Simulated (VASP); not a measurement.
Write the native input for VASP 6.6.1 that does the following.

- Task: single point
- Functional: PBE
- Potentials or basis: VASP PAW PBE potentials, release 64 (Ag, K_sv, Se)
- Cutoff: 520 eV
- k mesh: 2 × 2 × 2
- Occupations: fermi-dirac, width 0.1 eV
- Spin: no spin polarisation
- Dipole correction: no
- Further INCAR settings: LREAL = Auto; ALGO = Fast; EDIFF = 1e-06; NBANDS = 120

The structure of K3Ag12Se8 (a cell with a defect) lies in POSCAR:

```
K3Ag12Se8
1.0
   -0.0000002600      8.8232620000     -0.0000001300
    8.3573440700     -2.2058152500      0.0000000300
    3.8015500000      0.0000000000     -7.9522570000
Ag K Se
12 3 8
Direct
    0.3601577482      0.3638106924      0.5868879696
    0.1654157238      0.6060300244      0.4263949212
    0.3168104564      0.2117106868      0.3336633820
    0.1776918184      0.7407621601      0.6740073918
    0.0440213579      0.1650351156      0.5575298936
    0.4544230482      0.8782401942      0.4225167732
    0.8338649659      0.3943626133      0.5724289222
    0.6421419297      0.6373872366      0.4179394524
    0.8219449340      0.2619437426      0.3201781458
    0.6867103332      0.7909883604      0.6630035894
    0.5467516559      0.1271244767      0.5795949418
    0.9576630748      0.8410170419      0.4338849839
    0.0614612087      0.2570955782      0.9563359182
    0.4746306184      0.8846644338      0.0263458493
    0.9390771569      0.7417138827      0.0403562033
    0.2523129841      0.0170687753      0.7462691369
    0.2232290775      0.9618233608      0.2331512928
    0.1261788256      0.4315968154      0.2463479232
    0.3964491774      0.5740802463      0.7274808857
    0.7811542483      0.0423179572      0.7622071193
    0.7450142508      0.9865513117      0.2478027223
    0.6049873533      0.4317532600      0.2722835711
    0.8764199327      0.5735075449      0.7468136283
```

These files were run (other wordings do the same):

INCAR

```
SYSTEM = K3Ag12Se8
ALGO = Fast
EDIFF = 1E-6
ENCUT = 520
GGA = PE
ISIF = 2
ISMEAR = -1
LASPH = .TRUE.
LCHARG = .FALSE.
LREAL = Auto
LWAVE = .FALSE.
NBANDS = 120
NELM = 60
PREC = Accurate
SIGMA = 0.1
```

KPOINTS

```
k-points
0
G
  2 2 2
  0 0 0
```

Potentials or basis: VASP PAW PBE potentials, release 64 (Ag, K_sv, Se).

Launch:

```sh
$ cat potpaw_PBE.64/Ag/POTCAR potpaw_PBE.64/K_sv/POTCAR potpaw_PBE.64/Se/POTCAR > POTCAR
$ mpirun -np 1 vasp_std > vasp.out
```

Results of the run:

```
Pressure               : 0.9 GPa
Largest force          : 0.239 eV/Å
Band gap on the k mesh : none (metal or under the smearing width)
```

Caveat: the k mesh is coarse (spacing up to 0.42 Å⁻¹), so the values aren't converged.

Run time: 17 min on 1 thread of AMD EPYC 9R45 (Zen 5) (shared host), peak memory 0.85 GiB.
